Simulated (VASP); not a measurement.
# YS (Fm-3m) in VASP: further runs, part 2 of 3

VASP 6.6.1. The steps go on from the part before.

## 3. Relaxation of the atoms, r2SCAN

Input file POSCAR:

```
YS
1.0
    0.0000000000      2.7436500000      2.7436500000
    2.7436500000      0.0000000000      2.7436500000
    2.7436500000      2.7436500000      0.0000000000
Y S
1 1
Direct
    0.5000000000      0.5000000000      0.5000000000
    0.0000000000      0.0000000000      0.0000000000
```

Input file INCAR.step1:

```
PREC = Accurate
ENCUT = 500
ISMEAR = -1
SIGMA = 0.03
LREAL = False
LASPH = True
NELM = 120
GGA = PE
ALGO = Normal
EDIFF = 1E-5
LWAVE = True
LCHARG = False
GGA_COMPAT = False
IBRION = 2
EDIFFG = -0.01
NELMIN = 4
NSW = 100
```

Input file INCAR.step2:

```
PREC = Accurate
ENCUT = 500
EDIFF = 1E-7
ISMEAR = -1
SIGMA = 0.03
LREAL = False
LASPH = True
NELM = 120
ALGO = Normal
ISIF = 2
LWAVE = False
LCHARG = False
METAGGA = R2SCAN
LMIXTAU = True
IBRION = 2
NSW = 50
EDIFFG = -0.01
ISTART = 1
GGA_COMPAT = False
NELMIN = 4
```

Input file KPOINTS:

```
regular mesh
0
Gamma
  9 9 9
```

Potentials or basis: VASP PAW PBE potentials, release 64 (Y_sv, S).

Launch:

```bash
$ cat potpaw_PBE.64/Y_sv/POTCAR potpaw_PBE.64/S/POTCAR > POTCAR
$ cp INCAR.step1 INCAR
$ mpirun -np 1 vasp_std > vasp.out
$ cp INCAR.step2 INCAR
$ mpirun -np 1 vasp_std > vasp.out
```

OUTCAR:

```text
PREC = Accurate
   ENCUT = 500
   EDIFF = 1E-7
   ISMEAR = -1
   LREAL = False
   LASPH = True
   NELM = 120
   ISIF = 2
   METAGGA = R2SCAN
   IBRION = 2
   NSW = 50
   EDIFFG = -0.01
   ISTART = 1
   NELMIN = 4

 ion  position               nearest neighbor table
   1  0.500  0.500  0.500-   2 2.74   2 2.74   2 2.74   2 2.74   2 2.74   2 2.74
   2  0.000  0.000  0.000-   1 2.74   1 2.74   1 2.74   1 2.74   1 2.74   1 2.74

  LATTYP: Found a face centered cubic cell.
 ALAT       =     5.4873000000

  Lattice vectors:

 A1 = (   0.0000000000,   2.7436500000,   2.7436500000)
 A2 = (   2.7436500000,   0.0000000000,   2.7436500000)
 A3 = (   2.7436500000,   2.7436500000,   0.0000000000)

Analysis of symmetry for initial positions (statically):
=====================================================================
 Subroutine PRICEL returns:
 Original cell was already a primitive cell.

 Routine SETGRP: Setting up the symmetry group for a
 face centered cubic supercell.

 Subroutine GETGRP returns: Found 48 space group operations
 (whereof 48 operations were pure point group operations)
 out of a pool of 48 trial point group operations.

The static configuration has the point symmetry O_h .

Analysis of symmetry for dynamics (positions and initial velocities):
=====================================================================
 Subroutine PRICEL returns:
 Original cell was already a primitive cell.

 Routine SETGRP: Setting up the symmetry group for a
 face centered cubic supercell.

 Subroutine GETGRP returns: Found 48 space group operations
 (whereof 48 operations were pure point group operations)
 out of a pool of 48 trial point group operations.

The dynamic configuration has the point symmetry O_h .

 Subroutine INISYM returns: Found 48 space group operations
 (whereof 48 operations are pure point group operations),
 and found     1 'primitive' translations

[... 116 lines left out ...]
  Fermi-wavevector in a.u.,A,eV,Ry     =   1.217734  2.301184 20.175754  1.482876
  Thomas-Fermi vector in A             =   2.353044
   LORBIT       =      0    0 simple, 1 ext, 2 COOP (PROOUT), +10 PAW based schemes
   METAGGA = R2SCAN    functional components
   LHFCALC =     F    Hartree Fock is set to
   AEXX    =    0.0000 exact exchange contribution
   IVDW    =     0    specifies the selected vdW correction
   LEPSILON=     F    determine dielectric tensor
   LRPA    =     F    only Hartree local field effects (RPA)
 conjugate gradient relaxation of ions
 non-spin polarized calculation
  energy-cutoff  :      500.00
  volume of cell :       41.31
 maximum number of plane-waves:      1067
   NGX = 15   NGY = 15   NGZ = 15

 number of electron      16.9999999 magnetization

 Free energy of the ion-electron system (eV)
  ---------------------------------------------------
  ext. energy  EPLUGINS =         0.00000000
  ---------------------------------------------------
  free energy    TOTEN  =       -32.83644319 eV

  energy without entropy =      -32.83232292  energy(sigma->0) =      -32.83438306

 E-fermi :   7.1292     XC(G=0): -11.0660

 val. band max:        7.1186389346   @ k =   0.4444   0.2222   0.1111
 cond. band min:       7.1844274536   @ k =  -0.1111   0.1111   0.0000
 fundamental gap:      0.0657885191
 Fermi energy:         7.1291929059

 k-point     1 :       0.0000    0.0000    0.0000
  band No.  band energies     occupation
      1     -37.9824      2.00000
      2     -17.2618      2.00000
      3     -17.2618      2.00000
      4     -17.2618      2.00000
      5      -8.9649      2.00000
      6       3.1978      2.00000
      7       3.1978      2.00000
      8       3.1978      2.00000
      9       6.9381      1.99658
     10       6.9381      1.99658
     11       6.9381      1.99658
     12       7.8132      0.00000
[... 331 lines left out ...]
 k-point    24 :       0.4444    0.4444    0.0000
  band No.  band energies     occupation
      1     -37.9434      2.00000
      2     -17.5754      2.00000
      3     -17.3841      2.00000
      4     -17.3841      2.00000
      5      -8.3226      2.00000
      6       0.9620      2.00000
      7       2.4771      2.00000
      8       2.4771      2.00000
      9       4.7716      2.00000
     10       9.0385      0.00000
     11      10.7150      0.00000
     12      11.0269      0.00000

 [... further k-points ...]
[... 5 lines left out ...]
  --------------------------------------------------------------------------------------
  -------------------------------------------------------------------------------------
  Total        0.5403917      0.5403917      0.5403917      0.0000000     -0.0000000      0.0000000
  in kB       20.9605735     20.9605735     20.9605735      0.0000000     -0.0000000      0.0000000
  external PRESSURE =      20.9605735 kB  Pullay stress =       0.0000000 kB

 VOLUME and BASIS-vectors are now :
 -----------------------------------------------------------------------------
  energy-cutoff  :      500.00
  volume of cell :       41.31
      direct lattice vectors                 reciprocal lattice vectors
     0.000000000  2.743650000  2.743650000    -0.182238988  0.182238988  0.182238988
     2.743650000  0.000000000  2.743650000     0.182238988 -0.182238988  0.182238988
     2.743650000  2.743650000  0.000000000     0.182238988  0.182238988 -0.182238988

 POSITION                                       TOTAL-FORCE (eV/Angst)
 -----------------------------------------------------------------------------------
      2.74365      2.74365      2.74365        -0.000000     -0.000000     -0.000000
      0.00000      0.00000      0.00000         0.000000      0.000000      0.000000
 -----------------------------------------------------------------------------------
    total drift:                                0.000000      0.000000      0.000000

  FREE ENERGIE OF THE ION-ELECTRON SYSTEM (eV)
  ---------------------------------------------------
  free  energy   TOTEN  =       -32.8364431923 eV

  energy  without entropy=      -32.8323229234  energy(sigma->0) =      -32.83438306

 reached required accuracy - stopping structural energy minimisation
```

OSZICAR.step1:

```text
N       E                     dE             d eps       ncg     rms          rms(c)
DAV:   1     0.584562975848E+02    0.58456E+02   -0.80034E+03   848   0.122E+03
DAV:   2    -0.114063329667E+02   -0.69863E+02   -0.65748E+02  1092   0.243E+02
DAV:   3    -0.152790574731E+02   -0.38727E+01   -0.38021E+01  1272   0.452E+01
DAV:   4    -0.154035494256E+02   -0.12449E+00   -0.12438E+00  1192   0.687E+00
DAV:   5    -0.154064772788E+02   -0.29279E-02   -0.29240E-02  1140   0.865E-01    0.262E+01
DAV:   6    -0.146534590665E+02    0.75302E+00   -0.18302E+00   956   0.851E+00    0.193E+01
DAV:   7    -0.146113355884E+02    0.42123E-01   -0.77229E-01  1284   0.562E+00    0.669E+00
DAV:   8    -0.145988851925E+02    0.12450E-01   -0.14413E-01   976   0.257E+00    0.605E-01
DAV:   9    -0.145977249267E+02    0.11603E-02   -0.12013E-02  1060   0.726E-01    0.206E-01
DAV:  10    -0.145976850690E+02    0.39858E-04   -0.47469E-04  1120   0.208E-01    0.141E-01
DAV:  11    -0.145976919315E+02   -0.68625E-05   -0.16099E-04  1124   0.994E-02    0.712E-02
DAV:  12    -0.145976894157E+02    0.25158E-05   -0.72292E-06   700   0.240E-02
   1 F= -.14597689E+02 E0= -.14595690E+02  d E =-.145977E+02
```

It used 160 s of CPU time on 1 thread of Intel Xeon 8481C (shared host).

What came out:

```
Free energy             : -32.8364 eV
Pressure after relaxing : 2.1 GPa
Band gap on the k mesh  : zero (an odd number of electrons rules out a gap without spin polarisation)
```

Final structure:
```
CELL_PARAMETERS angstrom
0.00000 2.74365 2.74365
2.74365 0.00000 2.74365
2.74365 2.74365 0.00000
ATOMIC_POSITIONS crystal
Y 0.50000 0.50000 0.50000
S 0.00000 0.00000 0.00000
```

Levels at points of the mesh, in eV from the Fermi level:
| k point | band 6 | band 7 | band 8 | band 9 | band 10 | band 11 | band 12 |
| --- | --- | --- | --- | --- | --- | --- | --- |
| (0.00, 0.00, 0.00) | -3.93 | -3.93 | -3.93 | -0.19 | -0.19 | -0.19 | 0.68 |

Caveat: the relaxation stopped at its first step, so nothing moved; the PAW data sets were made with another functional, which shifts forces and pressure a little; an odd number of electrons without spin polarisation forces a metal; a magnetic or distorted state may lie lower.

## 4. Single point, r2SCAN

This run uses another cell than the first one, of 14.46 Å³/atom.

Input file POSCAR:

```
YS
1.0
    0.0000000000      2.4360978144      2.4360978144
    2.4360978144      0.0000000000      2.4360978144
    2.4360978144      2.4360978144      0.0000000000
Y S
1 1
Direct
    0.5000000000      0.5000000000      0.5000000000
    0.0000000000      0.0000000000      0.0000000000
```

Input file INCAR.step1:

```
PREC     = Accurate       # precision mode
ENCUT    = 550            # plane-wave cutoff, eV
ISMEAR   = -1             # smearing method
SIGMA    = 0.03           # smearing width, eV
LREAL    = F              # projectors in reciprocal space
LASPH    = T              # aspherical terms in the spheres
NELM     = 120            # most SCF steps
NBANDS   = 16             # bands
GGA      = PE             # functional
ALGO     = Normal         # electronic algorithm
EDIFF    = 1E-5           # SCF threshold, eV
LWAVE    = T              # write WAVECAR
LCHARG   = F              # write CHGCAR
GGA_COMPAT= F
```

Input file INCAR.step2:

```
PREC     = Accurate       # precision mode
ENCUT    = 550            # plane-wave cutoff, eV
EDIFF    = 1E-6           # SCF threshold, eV
ISMEAR   = -1             # smearing method
SIGMA    = 0.03           # smearing width, eV
LREAL    = F              # projectors in reciprocal space
LASPH    = T              # aspherical terms in the spheres
NELM     = 120            # most SCF steps
ALGO     = Normal         # electronic algorithm
ISIF     = 2              # what is computed and relaxed
LWAVE    = F              # write WAVECAR
LCHARG   = T              # write CHGCAR
METAGGA  = R2SCAN         # meta-GGA
LMIXTAU  = T            
LELF     = T              # ELF
LVHAR    = T            
NBANDS   = 16             # bands
ISTART   = 1            
GGA_COMPAT= F
```

KPOINTS is that of step 3.

Launch:

```bash
$ cat potpaw_PBE.64/Y_sv/POTCAR potpaw_PBE.64/S/POTCAR > POTCAR
$ cp INCAR.step1 INCAR
$ mpirun -np 1 vasp_std > vasp.out
$ cp INCAR.step2 INCAR
$ mpirun -np 1 vasp_std > vasp.out
```

It took 2.5 min on 1 thread of Intel Xeon (Emerald Rapids), shared host; peak memory 0.19 GiB.

The run converged. Its results:

| Quantity | Value |
| --- | --- |
| Free energy | -30.3603 eV |
| Pressure | 83.0 GPa |
| Band gap on the k mesh | zero (an odd number of electrons rules out a gap without spin polarisation) |

Levels at points of the mesh, in eV from the Fermi level:
| k point | band 6 | band 7 | band 8 | band 9 | band 10 | band 11 | band 12 | band 13 |
| --- | --- | --- | --- | --- | --- | --- | --- | --- |
| (0.00, 0.00, 0.00) | -3.30 | -3.30 | -3.30 | -0.47 | -0.47 | -0.47 | 0.83 | 0.83 |

Caveat: the cell stands under pressure; the PAW data sets were made with another functional, which shifts forces and pressure a little; an odd number of electrons without spin polarisation forces a metal; a magnetic or distorted state may lie lower.

[end of part 2 of 3]

The gap in the log of VASP goes by the Fermi energy; the results here count the filled bands.